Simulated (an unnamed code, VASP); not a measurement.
# Cross-check of SnS between VASP and the unnamed code, part 2 of 2

One calculation is typed for both programs; each brings its own data sets. How far apart do they land? Of the first pair: The structure shown is the start of the unnamed-code relaxation below; VASP solves that cell, so the two are compared at the walk's first step.

VASP 6.6.1 and the unnamed code.

So far: Set-up; the unnamed code: relaxation, LDA; VASP: single point, LDA, start cell, pair 1.

## Step 3: VASP: single point, LDA, start cell, pair 1 (continued)

Level of this step: LDA; plane waves and PAW (Sn_d, S) (VASP).

Numbers of over 12 decimals in the logs are rounded to 6 here.

OUTCAR, selected parts (step 3):

```text
ion  position               nearest neighbor table
   1  0.000  0.000  0.365-   4 2.62   4 2.62   3 2.63
   2  0.500  0.500  0.267-   3 2.62   3 2.62   4 2.63
   3  0.130  0.000  0.278-   2 2.62   2 2.62   1 2.63
   4  0.630  0.500  0.354-   1 2.62   1 2.62   2 2.63

  LATTYP: Found a simple orthorhombic cell.
 ALAT       =     3.9230960000
 B/A-ratio  =     1.1791003840
 C/A-ratio  =     7.5373116029

 Subroutine GETGRP returns: Found  4 space group operations
 (whereof  2 operations were pure point group operations)

The static configuration has the point symmetry C_1h.
 The point group associated with its full space group is C_2v.

 Found     12 irreducible k-points:

   k-points           NKPTS =     12   k-points in BZ     NKDIM =     12   number of bands    NBANDS=     26

   dimension x,y,z NGX =    30 NGY =   28 NGZ =  196
   dimension x,y,z NGXF=    60 NGYF=   56 NGZF=  392

   ENCUT  =  400.0 eV  29.40 Ry    5.42 a.u.   7.54  6.40 48.22*2*pi/ulx,y,z

   NELECT =      40.0000    total number of electrons

 k-points in reciprocal lattice and weights: Automatic mesh
   0.00000000  0.00000000  0.00000000       0.033
   0.20000000  0.00000000  0.00000000       0.067
   0.40000000  0.00000000  0.00000000       0.067
   0.00000000  0.16666667  0.00000000       0.067
   0.20000000  0.16666667  0.00000000       0.133
   0.40000000  0.16666667  0.00000000       0.133
   0.00000000  0.33333333  0.00000000       0.067
   0.20000000  0.33333333  0.00000000       0.133
   0.40000000  0.33333333  0.00000000       0.133
   0.00000000  0.50000000  0.00000000       0.033
   0.20000000  0.50000000  0.00000000       0.067
   0.40000000  0.50000000  0.00000000       0.067

 dipolmoment           0.000000      0.000000      0.000013 electrons x Angstroem

 average (electrostatic) potential at core
       1-109.2379       2-109.2379       3 -94.4958       4 -94.4958

 E-fermi :  -2.3099

 k-point     1 :       0.0000    0.0000    0.0000
  band No.  band energies     occupation
    ...
     16      -6.1013      2.00000
     17      -5.7833      2.00000
     18      -4.7047      2.00000
     19      -4.6278      2.00000
     20      -3.1974      2.00000
     21      -1.4492      0.00000
     22      -0.1932      0.00000
     23       0.3585      0.00000
     24       0.9523      0.00000
     25       1.5091      0.00000
    ...

 k-point     2 :       0.2000    0.0000    0.0000
  band No.  band energies     occupation
    ...
     16      -5.6200      2.00000
     17      -5.5807      2.00000
     18      -4.7034      2.00000
     19      -3.9231      2.00000
     20      -3.5761      2.00000
     21      -1.0544      0.00000
     22      -0.4803      0.00000
     23      -0.1294      0.00000
     24       1.0269      0.00000
     25       1.1480      0.00000
    ...

 k-point     3 :       0.4000    0.0000    0.0000
  band No.  band energies     occupation
    ...
     16      -5.2169      2.00000
     17      -5.0913      2.00000
     18      -4.8350      2.00000
     19      -3.7986      2.00000
     20      -3.1570      2.00000
     21      -1.3344      0.00000
     22      -0.6387      0.00000
     23      -0.1146      0.00000
     24       0.6135      0.00000
     25       0.9025      0.00000
    ...

  Total       -1.7960930     -1.7577708     -1.7576360      0.0000000      0.0000000      0.0000000
  in kB       -5.3627228     -5.2483015     -5.2478989      0.0000000      0.0000000      0.0000000
  external PRESSURE =      -5.2863077 kB  Pullay stress =       0.0000000 kB

  energy-cutoff  :      400.00
  volume of cell :      536.60
      direct lattice vectors                 reciprocal lattice vectors
     4.625724000  0.000000000  0.000000000     0.216182375  0.000000000  0.000000000
     0.000000000  3.923096000  0.000000000     0.000000000  0.254900721  0.000000000
     0.000000000  0.000000000 29.569597000     0.000000000  0.000000000  0.033818520

 POSITION                                       TOTAL-FORCE (eV/Angst)
 -----------------------------------------------------------------------------------
      0.00000      0.00000     10.78292         0.148731      0.000000     -0.344805
      2.31286      1.96155      7.89812         0.148731      0.000000      0.344805
      0.60134      0.00000      8.21840        -0.148731      0.000000      0.323541
      2.91421      1.96155     10.46264        -0.148731      0.000000     -0.323541
 -----------------------------------------------------------------------------------
    total drift:                                0.000295      0.000000      0.000465

  FREE ENERGIE OF THE ION-ELECTRON SYSTEM (eV)
  ---------------------------------------------------
  free  energy   TOTEN  =       -19.5333763381 eV

  energy  without entropy=      -19.5333763243  energy(sigma->0) =      -19.53337633

 vacuum level on the upper side and lower side of the slab         1.920         1.920

 total charge
# of ion       s       p       d       tot
------------------------------------------
    1        1.353   0.782   9.995  12.130
    2        1.353   0.782   9.995  12.130
    3        1.351   2.331   0.000   3.681
    4        1.351   2.331   0.000   3.681
--------------------------------------------------
tot          5.407   6.225  19.990  31.622

[... 3 further parts left out ...]
```

## Step 4: Side by side

Known differences besides the potentials themselves: the two LDA forms differ slightly; the unnamed code cuts the interaction across the vacuum, VASP repeats the sheet with a dipole correction (LDIPOL); the cutoff is 420 eV in the unnamed code and 400 eV in VASP; VASP's log shows a relativistic correction to its local exchange, the unnamed code's none. Total energies have different zeros and are not compared.

Forces (eV/Å; atoms numbered as in POSCAR):

| atom | unnamed code x, y, z | VASP x, y, z |
| --- | --- | --- |
| Sn1 | 0.135, 0.000, -0.358 | 0.149, 0.000, -0.345 |
| Sn2 | 0.135, 0.000, 0.358 | 0.149, 0.000, 0.345 |
| S3 | -0.135, 0.000, 0.325 | -0.149, 0.000, 0.324 |
| S4 | -0.135, 0.000, -0.325 | -0.149, 0.000, -0.324 |

The forces differ by 9.5 meV/Å r.m.s., which is 4.5 % of the r.m.s. force of 0.211 eV/Å (both taken over all components). Where the cell holds vacuum, a pressure given here is an average over it and none of the material.

## Step 5: unnamed code: relaxation, LDA

This run makes the geometry at which the two programs are then compared.

The structure compared here is the end of the unnamed-code relaxation.

This is the run of step 2 again, met here at its other cell.

## Step 6: VASP: single point, LDA, relaxed cell, pair 2

The same cell, functional (in two slightly different forms), mesh and smearing now go to VASP, with its own data sets.

INCAR reads:

```
SYSTEM = SnS
PREC = Accurate
ENCUT = 400
EDIFF = 1E-06
NELM = 120
ISMEAR = -1
SIGMA = 0.05
LREAL = .FALSE.
ALGO = Normal
GGA = CA
NBANDS = 26
LORBIT = 11
LWAVE = .FALSE.
LCHARG = .FALSE.
ISIF = 2
LDIPOL = .TRUE.
IDIPOL = 3
DIPOL = 0.5 0.5 0.316
LVHAR = .TRUE.
LASPH = .TRUE.
GGA_COMPAT = .FALSE.
EFERMI = MIDGAP
NELMDL = -8
```

POSCAR reads:

```
SnS
1.0
    4.0425830011      0.0000000000      0.0000000000
    0.0000000000      3.9908961680      0.0000000000
    0.0000000000      0.0000000000     29.5695972967
Sn S
2 2
Direct
    0.0450387109      0.0000000000      0.3646743281
    0.5450387109      0.5000000000      0.2670907789
    0.0849612891      0.0000000000      0.2789220761
    0.5849612891      0.5000000000      0.3528430309
```

KPOINTS reads:

```
Automatic mesh
0
Gamma
5 6 1
0 0 0
```

Potentials, in the order of the species: Sn_d and S (LDA family, release 64).

The run is started by

```
mpirun -np 1 vasp_std
```

Output:

```text
[... set-up lines as in an earlier step ...]
 entering main loop
       N       E                     dE             d eps       ncg     rms          rms(c)
DAV:   1     0.261577167675E+03    0.26158E+03   -0.15840E+04   800   0.101E+03
DAV:   2     0.145618171739E+02   -0.24702E+03   -0.24340E+03   752   0.255E+02
DAV:   3    -0.195688879386E+02   -0.34131E+02   -0.33949E+02   862   0.111E+02
DAV:   4    -0.204977008973E+02   -0.92881E+00   -0.92566E+00   748   0.223E+01
[...]
DAV:  24    -0.197142143390E+02   -0.54957E-05   -0.15301E-07   560   0.123E-03    0.368E-04
DAV:  25    -0.197142156157E+02   -0.12767E-05   -0.22359E-08   548   0.561E-04    0.253E-04
DAV:  26    -0.197142162182E+02   -0.60249E-06   -0.51494E-09   462   0.367E-04
   1 F= -.19714216E+02 E0= -.19714216E+02  d E =-.804795E-06
```

From OUTCAR (step 6):

```text
  Total        0.0766138      0.0144024      0.0085462      0.0000000      0.0000000      0.0000000
  in kB        0.2573019      0.0483695      0.0287018      0.0000000      0.0000000      0.0000000
  external PRESSURE =       0.1114577 kB  Pullay stress =       0.0000000 kB

 POSITION                                       TOTAL-FORCE (eV/Angst)
 -----------------------------------------------------------------------------------
      0.18207      0.00000     10.78327         0.003400      0.000000      0.009451
      2.20336      1.99545      7.89777         0.003400      0.000000     -0.009451
      0.34346      0.00000      8.24761        -0.003400      0.000000     -0.008738
      2.36475      1.99545     10.43343        -0.003400      0.000000      0.008738
 -----------------------------------------------------------------------------------
    total drift:                               -0.000239      0.000000      0.000408

  FREE ENERGIE OF THE ION-ELECTRON SYSTEM (eV)
  ---------------------------------------------------
  free  energy   TOTEN  =       -19.7142162182 eV

  energy  without entropy=      -19.7142154134  energy(sigma->0) =      -19.71421582

[... 1 part as in an earlier step ...]

[... 2 further parts left out ...]
[key lines of the parts left out:]
E-fermi :  -1.8828
```

## Step 7: Side by side

The two programs side by side:

| quantity | unnamed code | VASP | difference |
| --- | --- | --- | --- |
| gap on the k mesh (eV) | 1.223 | 1.209 | +0.014 |

The largest component of a force difference here is 10 meV/Å. A gap on the mesh is an upper bound, since the band edges may lie between its points. Where the cell holds vacuum, a pressure given here is an average over it and none of the material.

## Step 8: What came out

| Property | Result |
| --- | --- |
| r.m.s. force difference (single point, LDA, start cell, pair 1) | 4.5 % of the r.m.s. force |
| difference in gap on the k mesh (single point, LDA, relaxed cell, pair 2) | 0.014 eV |

In words: The r.m.s. force difference is 4.5 % of the r.m.s. force (single point, LDA, start cell, pair 1), beyond the 3 % picked in this series as the mark of a large difference. How closely two codes agree says nothing of how well the functional describes the real material.

[Lines on the potential files, build, host, timing and source positions are cut from VASP's logs without a mark.]

[Logs are printed without paths, hosts, clocks, repeated set-up lines and the standing remarks that a program may print on its own settings, such as how far it seeks lower states.]

[Hosts, paths, dates, database ids (printed as entryN), source tags and the programs' standing remarks are cut or masked in the printed files.]

[VASP runs that did not converge can be left out without a line of their own.]
